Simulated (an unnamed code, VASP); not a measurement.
## Ti9Al44O84 (glassy 29TiO2-71Al2O3 (mol %)): VASP beside the unnamed code

One calculation is typed for both programs; each brings its own data sets. How far apart do they land? Of the first pair: The structure shown is the start of the unnamed-code relaxation below; VASP solves that cell, so the two are compared at the walk's first step.

Calculated with the unnamed code; plane waves, with VASP 6.6.1 beside it; PBE.

## Step 1: The starting structure

The cell holds 137 atoms: 9 Ti, 44 Al and 84 O. Its edges and angles: a = 11.392 Å, b = 11.207 Å, c = 11.106 Å, α = 88.0°, β = 89.4°, γ = 89.6°. As first built, before any earlier steps moved the atoms or strained the cell (in the runner's words): 137 atoms (9 Ti, 44 Al, 84 O) placed at random at 3.12 g/cm^3, melted at 4000 K for 10 ps at fixed volume with the Morse and Coulomb pair potential with partial charges (Pedone, Malavasi, Menziani, Cormack and Segre, J. Phys. Chem. B 110, 11780 (2006)). Quenched from 4000 K to 300 K at 1000 K/ps and fixed volume, held 10 ps at zero pressure.

## Step 2: unnamed code: relaxation, PBE

The unnamed code runs on its default PAW (the set named soft_2) files.

The two programs are compared at the cell with which this relaxation starts, whose forces are those of its first step.

input.yaml

```yaml
crystal:
  lattice:
    - [11.39137, 0.03993, 0.05521]
    - [0.03993, 11.20543, 0.19717]
    - [0.05521, 0.19717, 11.10377]
  atoms:
    - { symbol: Ti, position: [0.36728, 0.73565, 0.83342] }
    - { symbol: Ti, position: [0.07146, 0.91486, 0.37785] }
    - { symbol: Ti, position: [0.39267, 0.20817, 0.40041] }
    - { symbol: Ti, position: [0.79741, 0.5792, 0.2057] }
    - { symbol: Ti, position: [0.028, 0.50611, 0.64068] }
    - { symbol: Ti, position: [0.00085, 0.81848, 0.87951] }
    - { symbol: Ti, position: [0.59251, 0.24541, 0.97803] }
    - { symbol: Ti, position: [0.42355, 0.79811, 0.37828] }
    - { symbol: Ti, position: [0.37335, 0.37564, 0.6639] }
    - { symbol: Al, position: [0.34417, 0.96853, 0.97411] }
    - { symbol: Al, position: [0.84711, 0.29268, 0.2943] }
    - { symbol: Al, position: [0.00606, 0.4653, 0.13046] }
    - { symbol: Al, position: [0.86326, 0.28256, 0.05641] }
    - { symbol: Al, position: [0.68843, 0.83307, 0.28085] }
    - { symbol: Al, position: [0.38937, 0.99009, 0.19585] }
    - { symbol: Al, position: [0.11311, 0.29574, 0.7611] }
    - { symbol: Al, position: [0.05922, 0.72347, 0.15852] }
    - { symbol: Al, position: [0.15682, 0.33514, 0.03072] }
    - { symbol: Al, position: [0.834, 0.71509, 0.68744] }
    - { symbol: Al, position: [0.59018, 0.89661, 0.73488] }
    - { symbol: Al, position: [0.36312, 0.26208, 0.14681] }
    - { symbol: Al, position: [0.2523, 0.52305, 0.19875] }
    - { symbol: Al, position: [0.83435, 0.9196, 0.51166] }
    - { symbol: Al, position: [0.76804, 0.06859, 0.67247] }
    - { symbol: Al, position: [0.13178, 0.7877, 0.65209] }
    - { symbol: Al, position: [0.69688, 0.10671, 0.162] }
    - { symbol: Al, position: [0.34434, 0.22414, 0.865] }
    - { symbol: Al, position: [0.39494, 0.46067, 0.95171] }
    - { symbol: Al, position: [0.95513, 0.13902, 0.43599] }
    - { symbol: Al, position: [0.53678, 0.6245, 0.20776] }
[... 101 atom lines left out ...]
    - { symbol: O, position: [0.00657, 0.32659, 0.0584] }
    - { symbol: O, position: [0.69409, 0.34083, 0.32956] }
    - { symbol: O, position: [0.72681, 0.82633, 0.43012] }
    - { symbol: O, position: [0.7254, 0.33951, 0.01523] }
    - { symbol: O, position: [0.7767, 0.55297, 0.36104] }
    - { symbol: O, position: [0.89491, 0.79757, 0.57999] }
kpoints:
  mp_grid: { grid: [1, 1, 1] }
hamiltonian:
  xc: pbe
scf:
  occupations: { method: fixed }
output:
  forces: true
  eigenvalues: true
  stress: true
relax:
  f_tol: 0.05
  max_steps: 70
```

On the command line:

```bash
> dft run input.yaml --threads 4 --pin off --max-ram 8192MiB --backend cpu --events-out ev --progress --plain --runs-dir out
```

Numbers of over 12 decimals in the logs are rounded to 6 here.

Output:

```text
Warning: output.stress: scf.convergence.dr2_threshold = 1e-7 eV (the SCF's general default) is looser than the 1.08e-8 eV advised for a printed stress (1e-10 eV for each atom of the cell: 137, of which 108 are counted). What an SCF threshold leaves in a stress goes as its square root, and in the free energy as the threshold itself, and one threshold admits the most on a small cell: [figures from the program's tests c [...]
Engine: dft, x86_64-unknown-linux-gnu
Pseudopotentials: kind: paw
Pseudopotential: Ti, paw, valence charge 12, recommended cutoff 420 eV (normal), Ti.paw
Pseudopotential: Al, paw, valence charge 3, recommended cutoff 420 eV (normal), Al.paw
Pseudopotential: O, paw, valence charge 6, recommended cutoff 420 eV (normal), O.paw
Functional definition: PBE
  parameter kappa = 0.804
  parameter beta = 0.066725
  exchange = pbe_x(kappa = kappa, mu = beta*pi^2/3)
  correlation = pbe_c(beta = beta)
Crystal: 137 atoms, lattice volume = 1416.849 Å³
Basis set: ecut = 420 eV, 27685 PW (Γ), exchange–correlation on 160×150×150 points (8 copies of the dense FFT grid, shifted against one another)
Bands: 509, of which v1, the nominal top of the filled ones, is band 372 counted from 1 (371 counted from 0)
Symmetry: 1 space group operations
Space group: P1 (ITA 1), of the structure as read, at distance tolerance 1.1e-4 Å
k-points: 1
Non-local potential: Ti, projectors of the file, l = 0: 3, l = 1: 2, l = 2: 3, l = 3: 1
Non-local potential: Al, projectors of the file, l = 0: 2, l = 1: 2, l = 2: 1
Non-local potential: O, projectors of the file, l = 0: 2, l = 1: 2, l = 2: 1
PAW form: soft (Blöchl's): semilocal exchange-correlation on the pseudo side does not see the compensation charge
PAW one-centre angular grid: Ti, 590 points (default); XC on 64 Gauss nodes
PAW one-centre angular grid: Al, 110 points (default); XC on 64 Gauss nodes
PAW one-centre angular grid: O, 110 points (default); XC on 64 Gauss nodes
Initial density: superposition of atomic densities (neutral atoms: chi_scale 0, normalization atom), corrected by the library's trained network
Initial wavefunctions: pseudopotential atomic-orbital guess
Functional: x = pbe(κ = 0.804, μ = 0.219515), c = pbe(β = 0.066725)
SCF iter   1: F=—  HF=-93982.554938 eV  |F-HF|=—  |Δ(HF+E_count)|=         —  Δρ=4.02e-3  dr2=3.26e-1  ethr=1.77e-3  ⟨swp⟩=5.0  Hψ=1808  notcnv=0  defer=134
preconditioner: auto → Resta (q_TF=auto, 2.451 Å⁻¹)  ε∞=4.1  [insulator: Δε(μ)=2.809 eV  Ē_g=14.480 eV  n_scr=358 (ndim 8)  ℏωp=25.6 eV  f_vac=0.054  ε∞_Penn≈4.1]
SCF iter   2: F=—  HF=-93982.500839 eV  |F-HF|=—  |Δ(HF+E_count)|=   5.41e-2  Δρ=2.13e-3  dr2=7.41e-2  ethr=4.38e-5  ⟨swp⟩=3.0  Hψ=956  notcnv=0  defer=135
SCF iter   3: F=—  HF=-93982.497301 eV  |F-HF|=—  |Δ(HF+E_count)|=   3.54e-3  Δρ=1.18e-3  dr2=3.17e-2  ethr=9.96e-6  ⟨swp⟩=2.0  Hψ=731  notcnv=0  defer=135
SCF iter   4: F=—  HF=-93982.493069 eV  |F-HF|=—  |Δ(HF+E_count)|=   4.23e-3  Δρ=6.26e-4  dr2=7.22e-3  ethr=4.26e-6  ⟨swp⟩=2.0  Hψ=879  notcnv=0  defer=135
SCF iter   5: F=—  HF=-93982.492043 eV  |F-HF|=—  |Δ(HF+E_count)|=   1.03e-3  Δρ=2.40e-4  dr2=8.13e-4  ethr=9.71e-7  ⟨swp⟩=2.0  Hψ=748  notcnv=0  defer=135
SCF iter   6: F=—  HF=-93982.492113 eV  |F-HF|=—  |Δ(HF+E_count)|=   7.01e-5  Δρ=1.28e-4  dr2=2.39e-4  ethr=1.09e-7  ⟨swp⟩=2.0  Hψ=746  notcnv=0  defer=135
SCF iter   7: F=-93982.492115 eV  HF=-93982.492126 eV  |F-HF|=1.09e-5  |Δ(HF+E_count)|=   1.30e-5  Δρ=5.08e-5  dr2=3.93e-5  ethr=8.40e-9  ⟨swp⟩=14.0  Hψ=3305  notcnv=0
SCF 1 converged in 7 iterations: F = -93982.492115 eV  dr2 = 3.93e-5
  greatest PAW one-centre occupation: 0.999 electrons in one spin orbital (limit 2), on the Ti atom at site 8 (counted from 0), in its partial waves of l = 0
relax step   1: F+E_penalty+E_count = -93982.49211471 eV  Δ(F+E_penalty+E_count) = +0.000e0 eV  max|allowed force component| = 1.626e0 eV/Å  Δτ_max = 0.0000 Å  (7 SCF iters, dr2 threshold 6.25e-5 eV, accepted)
Initial density: handed on by an earlier stage of this run
[...]
- { symbol: Al, position: [0.755796, 0.982012, 0.929330] }
    - { symbol: Al, position: [0.133709, 0.101061, 0.146917] }
    - { symbol: Al, position: [0.372534, 0.072582, 0.683809] }
    - { symbol: Al, position: [0.545328, 0.00811113, 0.488828] }
    - { symbol: Al, position: [0.654073, 0.735608, 0.533991] }
    - { symbol: Al, position: [0.989001, 0.096554, 0.897293] }
    - { symbol: Al, position: [0.607349, 0.362173, 0.216167] }
    - { symbol: Al, position: [0.546825, 0.846225, 0.00849033] }
    - { symbol: Al, position: [0.664461, 0.489144, 0.460871] }
    - { symbol: Al, position: [0.339294, 0.735107, 0.111635] }
    - { symbol: Al, position: [0.197562, 0.580140, 0.479687] }
    - { symbol: Al, position: [0.120014, 0.367024, 0.349008] }
    - { symbol: Al, position: [0.842811, 0.291884, 0.758503] }
    - { symbol: Al, position: [0.598379, 0.579696, 0.736714] }
    - { symbol: Al, position: [0.067741, 0.030823, 0.653980] }
    - { symbol: Al, position: [0.409023, 0.472611, 0.369561] }
    - { symbol: Al, position: [0.162619, 0.565962, 0.860526] }
    - { symbol: Al, position: [0.212949, 0.177956, 0.534045] }
    - { symbol: Al, position: [0.765495, 0.694073, 0.987373] }
    - { symbol: Al, position: [0.696849, 0.239537, 0.480775] }
    - { symbol: Al, position: [0.618248, 0.323100, 0.715180] }
    - { symbol: Al, position: [0.378405, 0.693594, 0.595065] }
    - { symbol: Al, position: [0.707747, 0.463105, 0.947186] }
    - { symbol: O, position: [0.305386, 0.825030, 0.972419] }
    - { symbol: O, position: [0.418536, 0.225553, 0.706473] }
    - { symbol: O, position: [0.217955, 0.304281, 0.633754] }
    - { symbol: O, position: [0.904572, 0.011029, 0.628402] }
    - { symbol: O, position: [0.336075, 0.389704, 0.829059] }
    - { symbol: O, position: [0.421698, 0.360498, 0.490344] }
    - { symbol: O, position: [0.386264, 0.144982, 0.249073] }
    - { symbol: O, position: [0.746083, 0.209983, 0.659613] }
    - { symbol: O, position: [0.930413, 0.961426, 0.395985] }
    - { symbol: O, position: [0.540896, 0.548031, 0.379442] }
    - { symbol: O, position: [0.300110, 0.714668, 0.449955] }
    - { symbol: O, position: [0.082367, 0.911761, 0.772492] }
    - { symbol: O, position: [0.758427, 0.724561, 0.160896] }
    - { symbol: O, position: [0.870478, 0.738827, 0.872898] }
    - { symbol: O, position: [0.547780, 0.421230, 0.978975] }
    - { symbol: O, position: [0.592865, 0.215619, 0.836058] }
    - { symbol: O, position: [0.117924, 0.896335, 0.544292] }
    - { symbol: O, position: [0.254636, 0.495859, 0.353778] }
    - { symbol: O, position: [0.334380, 0.840920, 0.230066] }
    - { symbol: O, position: [0.458660, 0.949777, 0.366754] }
    - { symbol: O, position: [0.417704, 0.227017, 0.0049264] }
    - { symbol: O, position: [0.832533, 0.178504, 0.191549] }
    - { symbol: O, position: [0.517542, 0.446120, 0.723943] }
    - { symbol: O, position: [0.046949, 0.837034, 0.051884] }
[...]
- { symbol: O, position: [0.318082, 0.601037, 0.899886] }
    - { symbol: O, position: [0.096079, 0.701077, 0.819167] }
    - { symbol: O, position: [-0.017874, 0.339476, 0.027362] }
    - { symbol: O, position: [0.699948, 0.347063, 0.345364] }
    - { symbol: O, position: [0.758579, 0.794627, 0.431612] }
    - { symbol: O, position: [0.733402, 0.324339, 0.029764] }
    - { symbol: O, position: [0.784589, 0.563758, 0.386266] }
    - { symbol: O, position: [0.925473, 0.790680, 0.620913] }
```

Elapsed: 4.4 min, on 4 threads of Intel Xeon Platinum 8259CL at 2.50GHz (Skylake/Cascade Lake), shared host; peak memory 2.3 GiB.

## Step 3: VASP: single point, PBE, start cell, pair 1

The same cell, functional and mesh now go to VASP, with its own data sets.

Lines of VASP's logs that name or quote its potential files are left out.

INCAR

```
SYSTEM = Ti9Al44O84
PREC = Accurate
ENCUT = 520
EDIFF = 1E-06
NELM = 120
ISMEAR = 0
SIGMA = 0.01
LREAL = Auto
ALGO = Normal
GGA = PE
NBANDS = 467
LASPH = .TRUE.
LORBIT = 11
LWAVE = .FALSE.
LCHARG = .FALSE.
ISIF = 2
GGA_COMPAT = .FALSE.
EFERMI = MIDGAP
```

POSCAR

```
Ti9Al44O84
1.0
   11.3913700000      0.0399300000      0.0552100000
    0.0399300000     11.2054300000      0.1971700000
    0.0552100000      0.1971700000     11.1037700000
Ti Al O
9 44 84
Direct
    0.3672791247      0.7356531306      0.8334172801
    0.0714583338      0.9148641132      0.3778510387
    0.3926727805      0.2081733124      0.4004113021
    0.7974120452      0.5792014199      0.2057025440
    0.0279965581      0.5061081273      0.6406801447
    0.0008480322      0.8184829337      0.8795096530
    0.5925102878      0.2454080959      0.9780282186
    0.4235527784      0.7981132146      0.3782815808
    0.3733481301      0.3756384641      0.6639026937
    0.3441680674      0.9685296672      0.9741136106
    0.8471118853      0.2926838143      0.2942984667
    0.0060587607      0.4653043084      0.1304621264
    0.8632590424      0.2825601835      0.0564067048
    0.6884272465      0.8330724634      0.2808537131
    0.3893695777      0.9900857418      0.1958512919
    0.1131093856      0.2957421614      0.7610967940
    0.0592167514      0.7234688741      0.1585213207
    0.1568224064      0.3351394659      0.0307159088
    0.8339991669      0.7150868931      0.6874387008
    0.5901770850      0.8966133447      0.7348793311
    0.3631195791      0.2620830727      0.1468129517
    0.2522999129      0.5230534423      0.1987469188
    0.8343537127      0.9195988829      0.5116566733
    0.7680405578      0.0685864671      0.6724718980
    0.1317791712      0.7877043776      0.6520859852
    0.6968780026      0.1067101015      0.1619977120
    0.3443390237      0.2241411430      0.8650030695
    0.3949359593      0.4606678730      0.9517097077
    0.9551333810      0.1390216135      0.4359921175
    0.5367829494      0.6245009788      0.2077610897
[... 101 atom lines left out ...]
    0.0065694411      0.3265937374      0.0583984371
    0.6940864616      0.3408263156      0.3295618301
    0.7268096636      0.8263290094      0.4301192791
    0.7254002464      0.3395078885      0.0152299518
    0.7767008579      0.5529730113      0.3610385173
    0.8949083383      0.7975696066      0.5799863750
```

KPOINTS

```
Automatic mesh
0
Gamma
1 1 1
0 0 0
```

The projector-augmented-wave data sets are Ti_sv, Al and O (PBE family, release 64).

On the command line:

```bash
> export OMP_NUM_THREADS=3
> mpirun -np 1 vasp_gam
```

Output:

```text
[banner, memory and clock lines left out]
running    1 mpi-ranks, on    1 nodes
[...]
Offloading initialized ...    1 GPUs detected
[...]
LDA part: xc-table for (Slater+PW92), standard interpolation
 POSCAR, INCAR and KPOINTS ok, starting setup
[...]
entering main loop
       N       E                     dE             d eps       ncg     rms          rms(c)
DAV:   1     0.938161822888E+04    0.93816E+04   -0.42984E+05   934   0.171E+03
DAV:   2     0.155159374169E+03   -0.92265E+04   -0.86601E+04  1070   0.466E+02
DAV:   3    -0.114342220935E+04   -0.12986E+04   -0.12758E+04  1057   0.189E+02
DAV:   4    -0.122870097265E+04   -0.85279E+02   -0.84917E+02  1316   0.488E+01
[...]
DAV:  18    -0.103293655154E+04   -0.39384E-05   -0.34786E-05  1260   0.164E-02    0.114E-02
DAV:  19    -0.103293655161E+04   -0.71272E-07   -0.16950E-05  1316   0.109E-02    0.557E-03
DAV:  20    -0.103293655144E+04    0.16538E-06   -0.33625E-06   836   0.448E-03
   1 F= -.10329366E+04 E0= -.10329366E+04  d E =0.000000E+00
```

From OUTCAR (step 3):

```text
  Total      198.4754381    208.2654806    209.1632250      1.2585720    -10.6382676     -0.3403610
  in kB      224.4366386    235.5072489    236.5224210      1.4231971    -12.0297859     -0.3848813
  external PRESSURE =     232.1554362 kB  Pullay stress =       0.0000000 kB

  FREE ENERGIE OF THE ION-ELECTRON SYSTEM (eV)
  ---------------------------------------------------
  free  energy   TOTEN  =     -1032.9365514409 eV

  energy  without entropy=    -1032.9365514409  energy(sigma->0) =    -1032.93655144

[... 3 further parts left out ...]
[key lines of the parts left out:]
E-fermi :   5.9380
```

The run ends at a pressure of 23.22 GPa, with forces up to 2.0 eV/Å.

(Continued in part 2 of 2.)

[Lines on the potential files, build, host, timing and source positions are cut from VASP's logs without a mark.]

[Logs are printed without paths, hosts, clocks, repeated set-up lines and the standing remarks that a program may print on its own settings, such as how far it seeks lower states.]

[Hosts, paths, dates, database ids (printed as entryN), source tags and the programs' standing remarks are cut or masked in the printed files.]

[VASP runs that did not converge can be left out without a line of their own.]
